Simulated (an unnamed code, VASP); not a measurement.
# AlP in two plane-wave programs

Wanted: the spread between two codes on one cell, functional and k mesh. The structure shown is the start of the unnamed-code relaxation below; VASP solves that cell, so the two are compared at the walk's first step.

Method: plane waves, with VASP 6.6.1 beside it; LDA, in the unnamed code.

**1. Set-up**

The structure is trigonal, space group R3m (No. 160). The conventional cell has a = 3.689 Å, b = 3.689 Å, c = 9.580 Å, α = 90.00°, β = 90.00°, γ = 120.00°. Nearest to Al lie 4 P at 2.29 to 2.35 Å. P has 4 Al at 2.29 to 2.35 Å nearest. Farther neighbours are not listed.

**2. The unnamed code: relaxation, LDA**

The unnamed code runs on its PAW soft_1 files.

The two programs are compared at the cell with which this relaxation starts, whose forces are those of its first step.

Contents of input.yaml:

```yaml
crystal:
  lattice:
    - [0.1047652561, 2.7130363071, 2.7130363071]
    - [2.7130363071, 0.1047652561, 2.7130363071]
    - [2.7130363071, 2.7130363071, 0.1047652561]
  atoms:
    - { symbol: Al, position: [-0.0025682491, -0.0025682491, -0.0025682491] }
    - { symbol: P, position: [0.7525682491, 0.7525682491, 0.7525682491] }
  conventional_axes: [[-1, 1, 0], [0, -1, 1], [1, 1, 1]]
kpoints:
  mp_grid: { grid: [12, 12, 12] }
hamiltonian:
  xc: lda
  pseudopotentials: { kind: paw, paw: { folder: soft_1 }, xc_functional: pbe }
scf:
  occupations: { method: gaussian, width: 0.02 }
output:
  forces: true
  stress: true
  eigenvalues: true
relax:
  adjacent_minimum: "off"
  f_tol: 0.001
  max_steps: 60
  cell: { stress_tol: 0.01, fix: [a, b, gamma] }
```

The run is started by

```console
$ dft run input.yaml --threads 4 --pin off --max-ram 10240MiB --backend cpu --events-out ev --progress --plain --runs-dir out
```

Numbers of over 12 decimals in the logs are rounded to 6 here.

What it wrote:

```text
Engine: dft, x86_64-unknown-linux-gnu
Pseudopotentials: kind: paw
Pseudopotential: Al, paw, valence charge 3, recommended cutoff 420 eV (normal), soft_1/Al.paw
Pseudopotential: P, paw, valence charge 5, recommended cutoff 420 eV (normal), soft_1/P.paw
Functional definition: SPW92
  exchange = slater_x
  correlation = pw_c
Crystal: 2 atoms, lattice volume = 37.627 Å³
Basis set: ecut = 420 eV, 749 PW (Γ)
Bands: 8, of which v1, the nominal top of the filled ones, is band 4 counted from 1 (3 counted from 0)
Symmetry: 6 space group operations
Space group: R3m (ITA 160), of the structure as read, at distance tolerance 3.4e-5 Å
k-points: 189 of 1728 (time reversal used)
Non-local potential: Al, projectors of the file, l = 0: 2, l = 1: 2, l = 2: 1
Non-local potential: P, projectors of the file, l = 0: 2, l = 1: 2, l = 2: 1
PAW form: soft (Blöchl's): semilocal exchange-correlation on the pseudo side does not see the compensation charge
PAW frozen core: Al, regenerated for the run's functional, and the local potential with it (the file was generated under x = pbe(κ = 0.804, μ = 0.219515), c = pbe(β = 0.066725))
PAW frozen core: P, regenerated for the run's functional, and the local potential with it (the file was generated under x = pbe(κ = 0.804, μ = 0.219515), c = pbe(β = 0.066725))
PAW one-centre angular grid: Al, 110 points (default); XC on 64 Gauss nodes
PAW one-centre angular grid: P, 110 points (default); XC on 64 Gauss nodes
Initial density: superposition of atomic densities (chi_scale 0.1, normalization cell, long waves kept (reshape's long-wave potential 0.00 eV rms))
Initial wavefunctions: pseudopotential atomic-orbital guess
Functional: x = slater, c = lda
SCF iter   1: F=—  HF=-1240.398858 eV  |F-HF|=—  |Δ(HF+E_count)|=         —  Δρ=4.90e-2  dr2=1.16e0  ethr=3.10e-3  ⟨swp⟩=6.4  Hψ=14959  notcnv=0
preconditioner: auto → none  [insulator: Δε(μ)=1.843 eV  Ē_g=10.552 eV  σ=0.020 eV  W_gap=1.00  n_scr=8 (ndim 8)  ℏωp=17.1 eV  f_vac=0.000  D(μ)=0.00/eV (n_scr^D=0)  ε∞_Penn≈3.6]
SCF iter   2: F=—  HF=-1239.993209 eV  |F-HF|=—  |Δ(HF+E_count)|=   4.06e-1  Δρ=1.88e-2  dr2=9.17e-2  ethr=3.10e-3  ⟨swp⟩=3.4  Hψ=4977  notcnv=0
SCF iter   3: F=—  HF=-1239.961053 eV  |F-HF|=—  |Δ(HF+E_count)|=   3.22e-2  Δρ=5.88e-3  dr2=9.82e-3  ethr=1.15e-3  ⟨swp⟩=2.0  Hψ=2244  notcnv=0
SCF iter   4: F=—  HF=-1239.957715 eV  |F-HF|=—  |Δ(HF+E_count)|=   3.34e-3  Δρ=5.99e-4  dr2=1.25e-4  ethr=1.23e-4  ⟨swp⟩=3.0  Hψ=2561  notcnv=0
SCF iter   5: F=—  HF=-1239.957673 eV  |F-HF|=—  |Δ(HF+E_count)|=   4.26e-5  Δρ=8.33e-5  dr2=3.40e-6  ethr=1.56e-6  ⟨swp⟩=2.8  Hψ=2320  notcnv=0
SCF iter   6: F=—  HF=-1239.957671 eV  |F-HF|=—  |Δ(HF+E_count)|=   1.38e-6  Δρ=2.13e-5  dr2=8.51e-8  ethr=1.25e-9  ⟨swp⟩=6.0  Hψ=10581  notcnv=0
SCF iter   7: F=-1239.957671 eV  HF=-1239.957671 eV  |F-HF|=3.13e-9  |Δ(HF+E_count)|=   1.51e-8  Δρ=4.90e-6  dr2=6.79e-9  ethr=1.06e-9  ⟨swp⟩=3.0  Hψ=5795  notcnv=0
SCF 1 converged in 7 iterations: F = -1239.957671 eV  dr2 = 6.79e-9
  greatest PAW one-centre occupation: 0.773 electrons in one spin orbital (limit 2), on the P atom at site 1 (counted from 0), in its partial waves of l = 0
relax step   1: F+E_penalty+E_count = -1239.95767132 eV  Δ(F+E_penalty+E_count) = +0.000e0 eV  max|allowed force component| = 8.435e-2 eV/Å  Δτ_max = 0.0000 Å  P = +6.498 GPa  Ω = 37.627 Å³  fix = [a, b, gamma]  reactions: a +9.356, b +9.356 GPa  (7 SCF iters, dr2 threshold 1.00e-7 eV, accepted)
[...]
relax step   2: F+E_penalty+E_count = -1239.95935482 eV  Δ(F+E_penalty+E_count) = -1.683e-3 eV  max|allowed force component| = 3.004e-2 eV/Å  Δτ_max = 0.0061 Å  P = +5.818 GPa  Ω = 37.824 Å³  energy of the carried Pulay correction = -2.368e-5 eV  fix = [a, b, gamma]  reactions: a +8.722, b +8.722 GPa  (4 SCF iters, dr2 threshold 2.00e-7 eV, accepted)
[...]
relax step   3: F+E_penalty+E_count = -1239.95948533 eV  Δ(F+E_penalty+E_count) = -1.305e-4 eV  max|allowed force component| = 1.411e-3 eV/Å  Δτ_max = 0.0025 Å  P = +5.668 GPa  Ω = 37.861 Å³  energy of the carried Pulay correction = -2.819e-5 eV  fix = [a, b, gamma]  reactions: a +8.520, b +8.520 GPa  (4 SCF iters, dr2 threshold 5.64e-8 eV, accepted)
[...]
relax step   4: F+E_penalty+E_count = -1239.95948670 eV  Δ(F+E_penalty+E_count) = -1.367e-6 eV  max|allowed force component| = 1.994e-5 eV/Å  Δτ_max = 0.0001 Å  P = +5.682 GPa  Ω = 37.856 Å³  energy of the carried Pulay correction = -2.755e-5 eV  fix = [a, b, gamma]  reactions: a +8.523, b +8.523 GPa  (3 SCF iters, dr2 threshold 3.36e-9 eV, accepted)
[...]
relax step   5: F+E_penalty+E_count = -1239.95951527 eV  Δ(F+E_penalty+E_count) = -2.857e-5 eV  max|allowed force component| = 9.169e-6 eV/Å  Δτ_max = 0.0000 Å  P = +5.684 GPa  Ω = 37.856 Å³  fix = [a, b, gamma]  reactions: a +8.524, b +8.524 GPa  stress off target by 3.19e-3 GPa on what of the cell is left free  SCF on the basis re-selected at this cell (its energy is not comparable with the rows above)  (5 SCF iters)
basis re-selected at this cell: Δ(F+E_penalty+E_count) = -2.857e-5 eV, ΔP = +0.002 GPa vs the last step (what re-selecting the basis moved, of the pressure what is left beyond the Pulay correction that the steps carried, after the strain that the cell walked since its last selection, with what the two solves' SCF thresholds leave and, on support functions, any second-order correction that the steps lacked; it is no m [...]
SCF converged after 5 iterations
Free energy (F): -1239.959515 eV
Harris-Foulkes:  -1239.959515 eV  (|F-HF|=2.27e-13)
Internal energy: -1239.959515 eV  (E = F + TS)
E sigma→0 (E₀):  -1239.959515 eV
Fermi energy:    6.295790 eV
--- Per-component energies (eV) ---
  E_band       = 7.609171
  E_kinetic    = 94.473244
  E_local      = -74.479870  (includes V_loc(G=0)·N_el)
  E_nonlocal   = 45.187534
  E_hartree    = 23.589425
  E_xc         = -110.873422
  E_vxc        = -92.342958  (∫ρ·V_xc dr)
  E_paw        = -974.876299  (= ΣΔE_a)
  E_vpaw       = -12.407624  (= ΣTr[D̂ρ^β])
  E_aug_tail   = -0.000004  (compensation charges beyond the density's cutoff)
  E_ewald      = -243.153191
  E_core_change = 0.173068  (= ΣΔE_core)
  E_smearing   = -0.000000  (= −TS)
  E_closure    = -0.000000  (closes the sum)
  Σ components = -1239.959515   (vs F -1239.959515, Δ=0.00e0)
--- Forces (eV/Å), atoms counted from 1 ---
  atom   1  Al     0.00000934     0.00000934     0.00000934
  atom   2  P     -0.00000900    -0.00000900    -0.00000900
  max |Σ_I F_I| component: 3.33e-7 eV/Å
--- Stress (GPa, compression-positive) ---
        5.683848      -2.840329      -2.840329
       -2.840329       5.683848      -2.840329
       -2.840329      -2.840329       5.683848
  P = ⅓ Tr σ = 5.6838 GPa (56.838 kbar)
--- Band table (eV; the first three rows and the last of 189) ---
  k-point 0: bands = ["-6.3556", "5.1393", "5.8160", "5.8160", "8.7294", "10.1804", "10.4550", "10.4550"]
  k-point 1: bands = ["-6.2685", "4.9373", "5.2969", "5.7246", "8.9224", "10.3141", "10.6065", "10.7431"]
  k-point 2: bands = ["-6.0126", "3.7713", "4.9816", "5.5038", "9.0225", "10.3248", "10.8889", "11.8291"]
  k-point 188: bands = ["-4.7076", "-0.5216", "5.1376", "5.1376", "9.0891", "10.7000", "10.7000", "14.1623"]
--- Relaxed structure (4 steps of the walk, 4 accepted, 1 SCFs on fresh bases) ---
  F+E_penalty+E_count = -1239.95951527 eV   max|allowed force component| = 9.169e-6 eV/Å   (the final SCF, on the basis selected at the relaxed cell)
  cell:  # Å, volume = 37.8561 Å³
    - [0.116004, 2.724275, 2.724275]
    - [2.724275, 0.116004, 2.724275]
    - [2.724275, 2.724275, 0.116004]
  atoms:
    - { symbol: Al, position: [-0.00347557, -0.00347557, -0.00347557] }
    - { symbol: P, position: [0.753476, 0.753476, 0.753476] }
```

The job ended after 6.5 s (4 threads of Intel Xeon Platinum 8488C (Sapphire Rapids), shared host; peak memory 0.48 GiB).

**3. VASP: single point, LDA, start cell, pair 1**

The same cell, functional (in two slightly different forms), mesh and smearing now go to VASP, with its own data sets.

Lines of VASP's logs that name or quote its potential files are left out.

Contents of INCAR:

```
SYSTEM = AlP
PREC = Accurate
ENCUT = 400
EDIFF = 1E-06
NELM = 120
ISMEAR = 0
SIGMA = 0.02
LREAL = .FALSE.
ALGO = Normal
GGA = CA
NBANDS = 10
LORBIT = 11
LWAVE = .FALSE.
LCHARG = .FALSE.
ISIF = 2
LASPH = .TRUE.
GGA_COMPAT = .FALSE.
EFERMI = MIDGAP
KPAR = 2
```

Contents of POSCAR:

```
AlP
1.0
    0.1047650000      2.7130360000      2.7130360000
    2.7130360000      0.1047650000      2.7130360000
    2.7130360000      2.7130360000      0.1047650000
Al P
1 1
Direct
    0.9974316726      0.9974316726      0.9974316726
    0.7525683726      0.7525683726      0.7525683726
```

Contents of KPOINTS:

```
Automatic mesh
0
Gamma
12 12 12
0 0 0
```

Potentials, in the order of the species: Al and P (LDA family, release 64).

The run is started by

```console
$ mpirun -np 2 vasp_std
```

What it wrote:

```text
[banner, memory and clock lines left out]
running    2 mpi-ranks, on    1 nodes
 distrk:  each k-point on    1 cores,    2 groups
 distr:  one band on    1 cores,    1 groups

 POSCAR found type information on POSCAR AlP
 POSCAR found :  2 types and       2 ions
 LDA part: xc-table for (Slater(with rela. corr.)+CA(PZ))
 , standard interpolation
 POSCAR, INCAR and KPOINTS ok, starting setup
 FFT: planning ... GRIDC
 FFT: planning ... GRID_SOFT
 FFT: planning ... GRID
 WAVECAR not read
 entering main loop
       N       E                     dE             d eps       ncg     rms          rms(c)
DAV:   1     0.762154809041E+01    0.76215E+01   -0.27684E+03  3894   0.493E+02
DAV:   2    -0.111435265532E+02   -0.18765E+02   -0.17739E+02  5072   0.845E+01
DAV:   3    -0.118051670449E+02   -0.66164E+00   -0.66052E+00  4706   0.158E+01
DAV:   4    -0.118097747363E+02   -0.46077E-02   -0.46072E-02  4652   0.161E+00
DAV:   5    -0.118098227013E+02   -0.47965E-04   -0.47964E-04  4640   0.150E-01    0.502E+00
DAV:   6    -0.114101949235E+02    0.39963E+00   -0.73766E-01  4218   0.348E+00    0.317E+00
DAV:   7    -0.113328849939E+02    0.77310E-01   -0.27357E-01  4722   0.225E+00    0.154E+00
DAV:   8    -0.113281970549E+02    0.46879E-02   -0.19568E-02  4084   0.720E-01    0.167E-01
DAV:   9    -0.113280236011E+02    0.17345E-03   -0.12607E-03  4120   0.192E-01    0.581E-02
DAV:  10    -0.113280289184E+02   -0.53173E-05   -0.50553E-05  4460   0.405E-02    0.214E-02
DAV:  11    -0.113280313612E+02   -0.24429E-05   -0.99961E-06  4294   0.178E-02    0.202E-02
DAV:  12    -0.113280309586E+02    0.40262E-06   -0.14188E-06  2190   0.562E-03
   1 F= -.11328031E+02 E0= -.11328031E+02  d E =0.000000E+00
```

Parts of OUTCAR (step 3):

```text
ion  position               nearest neighbor table
   1  0.997  0.997  0.997-   2 2.29   2 2.29   2 2.29   2 2.35
   2  0.753  0.753  0.753-   1 2.29   1 2.29   1 2.29   1 2.35

  LATTYP: Found a trigonal (rhomboedric) cell.
 ALAT       =     3.8382423555
 COS(alpha) =     0.5382141319

 Subroutine GETGRP returns: Found  6 space group operations
 (whereof  6 operations were pure point group operations)

The static configuration has the point symmetry C_3v.

 Found    189 irreducible k-points:

   k-points           NKPTS =    189   k-points in BZ     NKDIM =    189   number of bands    NBANDS=     10

   dimension x,y,z NGX =    28 NGY =   28 NGZ =   28
   dimension x,y,z NGXF=    56 NGYF=   56 NGZF=   56

   ENCUT  =  400.0 eV  29.40 Ry    5.42 a.u.   6.26  6.26  6.26*2*pi/ulx,y,z

   NELECT =       8.0000    total number of electrons

 k-points in reciprocal lattice and weights: Automatic mesh
   0.00000000  0.00000000  0.00000000       0.001
   0.08333333  0.00000000  0.00000000       0.003
   0.16666667  0.00000000  0.00000000       0.003
   0.25000000  0.00000000  0.00000000       0.003
   0.33333333  0.00000000  0.00000000       0.003
   0.41666667  0.00000000  0.00000000       0.003
   0.50000000  0.00000000  0.00000000       0.002
   0.08333333  0.08333333  0.00000000       0.003
   0.16666667  0.08333333  0.00000000       0.007
[...]
-0.41666667  0.50000000  0.41666667       0.003
   0.50000000  0.50000000  0.50000000       0.001

 average (electrostatic) potential at core
       1 -72.3909       2 -82.9572

 E-fermi :   5.9021

 k-point     1 :       0.0000    0.0000    0.0000
  band No.  band energies     occupation
      1      -6.7701      2.00000
      2       4.8393      2.00000
      3       5.3967      2.00000
      4       5.3967      2.00000
      5       8.4750      0.00000
      6       9.7960      0.00000
      7      10.0632      0.00000
      8      10.0632      0.00000
      9      14.1272      0.00000
    ...

 k-point     2 :       0.0833    0.0000    0.0000
  band No.  band energies     occupation
      1      -6.6825      2.00000
      2       4.5978      2.00000
      3       4.9176      2.00000
      4       5.3056      2.00000
      5       8.6592      0.00000
      6       9.9301      0.00000
      7      10.2196      0.00000
      8      10.3617      0.00000
      9      13.7491      0.00000
    ...

 k-point     3 :       0.1667    0.0000    0.0000
  band No.  band energies     occupation
      1      -6.4252      2.00000
      2       3.3705      2.00000
      3       4.6576      2.00000
      4       5.0859      2.00000
      5       8.7281      0.00000
      6       9.9648      0.00000
      7      10.5185      0.00000
      8      11.4657      0.00000
      9      13.2312      0.00000
    ...

  Total        1.5477986      1.5477986      1.5477986     -0.6755863     -0.6755863     -0.6755863
  in kB       65.9065774     65.9065774     65.9065774    -28.7670378    -28.7670378    -28.7670378
  external PRESSURE =      65.9065774 kB  Pullay stress =       0.0000000 kB

  energy-cutoff  :      400.00
  volume of cell :       37.63
      direct lattice vectors                 reciprocal lattice vectors
     0.104765000  2.713036000  2.713036000    -0.195329009  0.188066735  0.188066735
     2.713036000  0.104765000  2.713036000     0.188066735 -0.195329009  0.188066735
     2.713036000  2.713036000  0.104765000     0.188066735  0.188066735 -0.195329009

 POSITION                                       TOTAL-FORCE (eV/Angst)
 -----------------------------------------------------------------------------------
      5.51663      5.51663      5.51663        -0.086725     -0.086725     -0.086725
      4.16233      4.16233      4.16233         0.086725      0.086725      0.086725
 -----------------------------------------------------------------------------------
    total drift:                                0.000084      0.000084      0.000084

  FREE ENERGIE OF THE ION-ELECTRON SYSTEM (eV)
  ---------------------------------------------------
  free  energy   TOTEN  =       -11.3280309586 eV

  energy  without entropy=      -11.3280309586  energy(sigma->0) =      -11.32803096

 total charge
# of ion       s       p       d       tot
------------------------------------------
    1        0.409   0.427   0.000   0.837
    2        1.016   1.646   0.000   2.661
--------------------------------------------------
tot          1.425   2.073   0.000   3.498

[... 3 further parts left out ...]
```

The run ends at a pressure of 6.59 GPa, with forces up to 0.15 eV/Å.

**4. Comparison**

Known differences besides the potentials themselves: the two LDA forms differ slightly; the cutoff is 420 eV in the unnamed code and 400 eV in VASP; VASP's log shows a relativistic correction to its local exchange, the unnamed code's none. Total energies have different zeros and are not compared.

Forces (eV/Å; atoms numbered as in POSCAR):

| atom | unnamed code x, y, z | VASP x, y, z |
| --- | --- | --- |
| Al1 | -0.084, -0.084, -0.084 | -0.087, -0.087, -0.087 |
| P2 | 0.084, 0.084, 0.084 | 0.087, 0.087, 0.087 |

The forces differ by 2.4 meV/Å r.m.s., which is 2.7 % of the r.m.s. force of 0.087 eV/Å (both taken over all components).

**5. The unnamed code: relaxation, LDA**

The two programs are compared at the cell with which this relaxation starts, whose forces are those of its first step. The cell compared in this pair holds 38.75 Å³, against 37.63 Å³ for the pair before.

The structure compared here is the start of the unnamed-code relaxation; VASP solves that cell, so the two are compared at the walk's first step.

input.yaml, the sections that differ from step 2:

```yaml
crystal:
  lattice:
    - [0.0466573777, 2.7092674089, 2.7092674089]
    - [2.7092674089, 0.0466573777, 2.7092674089]
    - [2.7092674089, 2.7092674089, 0.0466573777]
  atoms:
    - { symbol: Al, position: [-0.000824221, -0.000824221, -0.000824221] }
    - { symbol: P, position: [0.750824221, 0.750824221, 0.750824221] }
  conventional_axes: [[-1, 1, 0], [0, -1, 1], [1, 1, 1]]
# kpoints, hamiltonian, scf, output, relax: as in step 2
```

The run is started by

```console
$ dft run input.yaml --threads 4 --pin off --max-ram 10240MiB --backend cpu --events-out ev --progress --plain --runs-dir out
```

What it wrote:

```text
[...]
Crystal: 2 atoms, lattice volume = 38.745 Å³
Basis set: ecut = 420 eV, 737 PW (Γ)
Bands: 8, of which v1, the nominal top of the filled ones, is band 4 counted from 1 (3 counted from 0)
Symmetry: 6 space group operations
[...]
k-points: 189 of 1728 (time reversal used)
[...]
--- Band table (eV; the first three rows and the last of 189) ---
[...]
--- Relaxed structure (4 steps of the walk, 4 accepted, 1 SCFs on fresh bases) ---
[...]
cell:  # Å, volume = 38.9751 Å³
    - [0.057455, 2.720065, 2.720065]
    - [2.720065, 0.057455, 2.720065]
    - [2.720065, 2.720065, 0.057455]
  atoms:
    - { symbol: Al, position: [-0.00168267, -0.00168267, -0.00168267] }
    - { symbol: P, position: [0.751683, 0.751683, 0.751683] }
[key lines of the parts left out:]
SCF converged after 5 iterations
Free energy (F): -1240.021377 eV
Fermi energy:    5.996364 eV
P = ⅓ Tr σ = 2.7093 GPa (27.093 kbar)
```

It took 6.8 s on 4 threads of Intel Xeon Platinum 8488C (Sapphire Rapids), shared host; peak memory 0.47 GiB.

**6. VASP: single point, LDA, start cell, pair 2**

The same cell, functional (in two slightly different forms), mesh and smearing now go to VASP, with its own data sets.

INCAR is that of step 3.

Contents of POSCAR:

```
AlP
1.0
    0.0466570000      2.7092670000      2.7092670000
    2.7092670000      0.0466570000      2.7092670000
    2.7092670000      2.7092670000      0.0466570000
Al P
1 1
Direct
    0.9991756921      0.9991756921      0.9991756921
    0.7508244451      0.7508244451      0.7508244451
```

KPOINTS is that of step 3.

The run is started by

```console
$ mpirun -np 2 vasp_std
```

What it wrote:

```text
[... set-up lines as in an earlier step ...]
 entering main loop
       N       E                     dE             d eps       ncg     rms          rms(c)
DAV:   1     0.720185734876E+01    0.72019E+01   -0.27140E+03  3956   0.485E+02
DAV:   2    -0.112293499965E+02   -0.18431E+02   -0.17582E+02  5030   0.845E+01
DAV:   3    -0.118434309400E+02   -0.61408E+00   -0.61310E+00  4760   0.153E+01
DAV:   4    -0.118477973074E+02   -0.43664E-02   -0.43660E-02  4634   0.153E+00
[...]
DAV:  10    -0.113910811665E+02   -0.92020E-05   -0.42899E-05  4396   0.370E-02    0.191E-02
DAV:  11    -0.113910834943E+02   -0.23279E-05   -0.64630E-06  4400   0.144E-02    0.167E-02
DAV:  12    -0.113910831530E+02    0.34135E-06   -0.13856E-06  2138   0.532E-03
   1 F= -.11391083E+02 E0= -.11391083E+02  d E =0.000000E+00
```

[end of part 1 of 2]

[Lines on the potential files, build, host, timing and source positions are cut from VASP's logs without a mark.]

[Logs are printed without paths, hosts, clocks, repeated set-up lines and the standing remarks that a program may print on its own settings, such as how far it seeks lower states.]

[Hosts, paths, dates, database ids (printed as entryN), source tags and the programs' standing remarks are cut or masked in the printed files.]

[VASP runs that did not converge can be left out without a line of their own.]
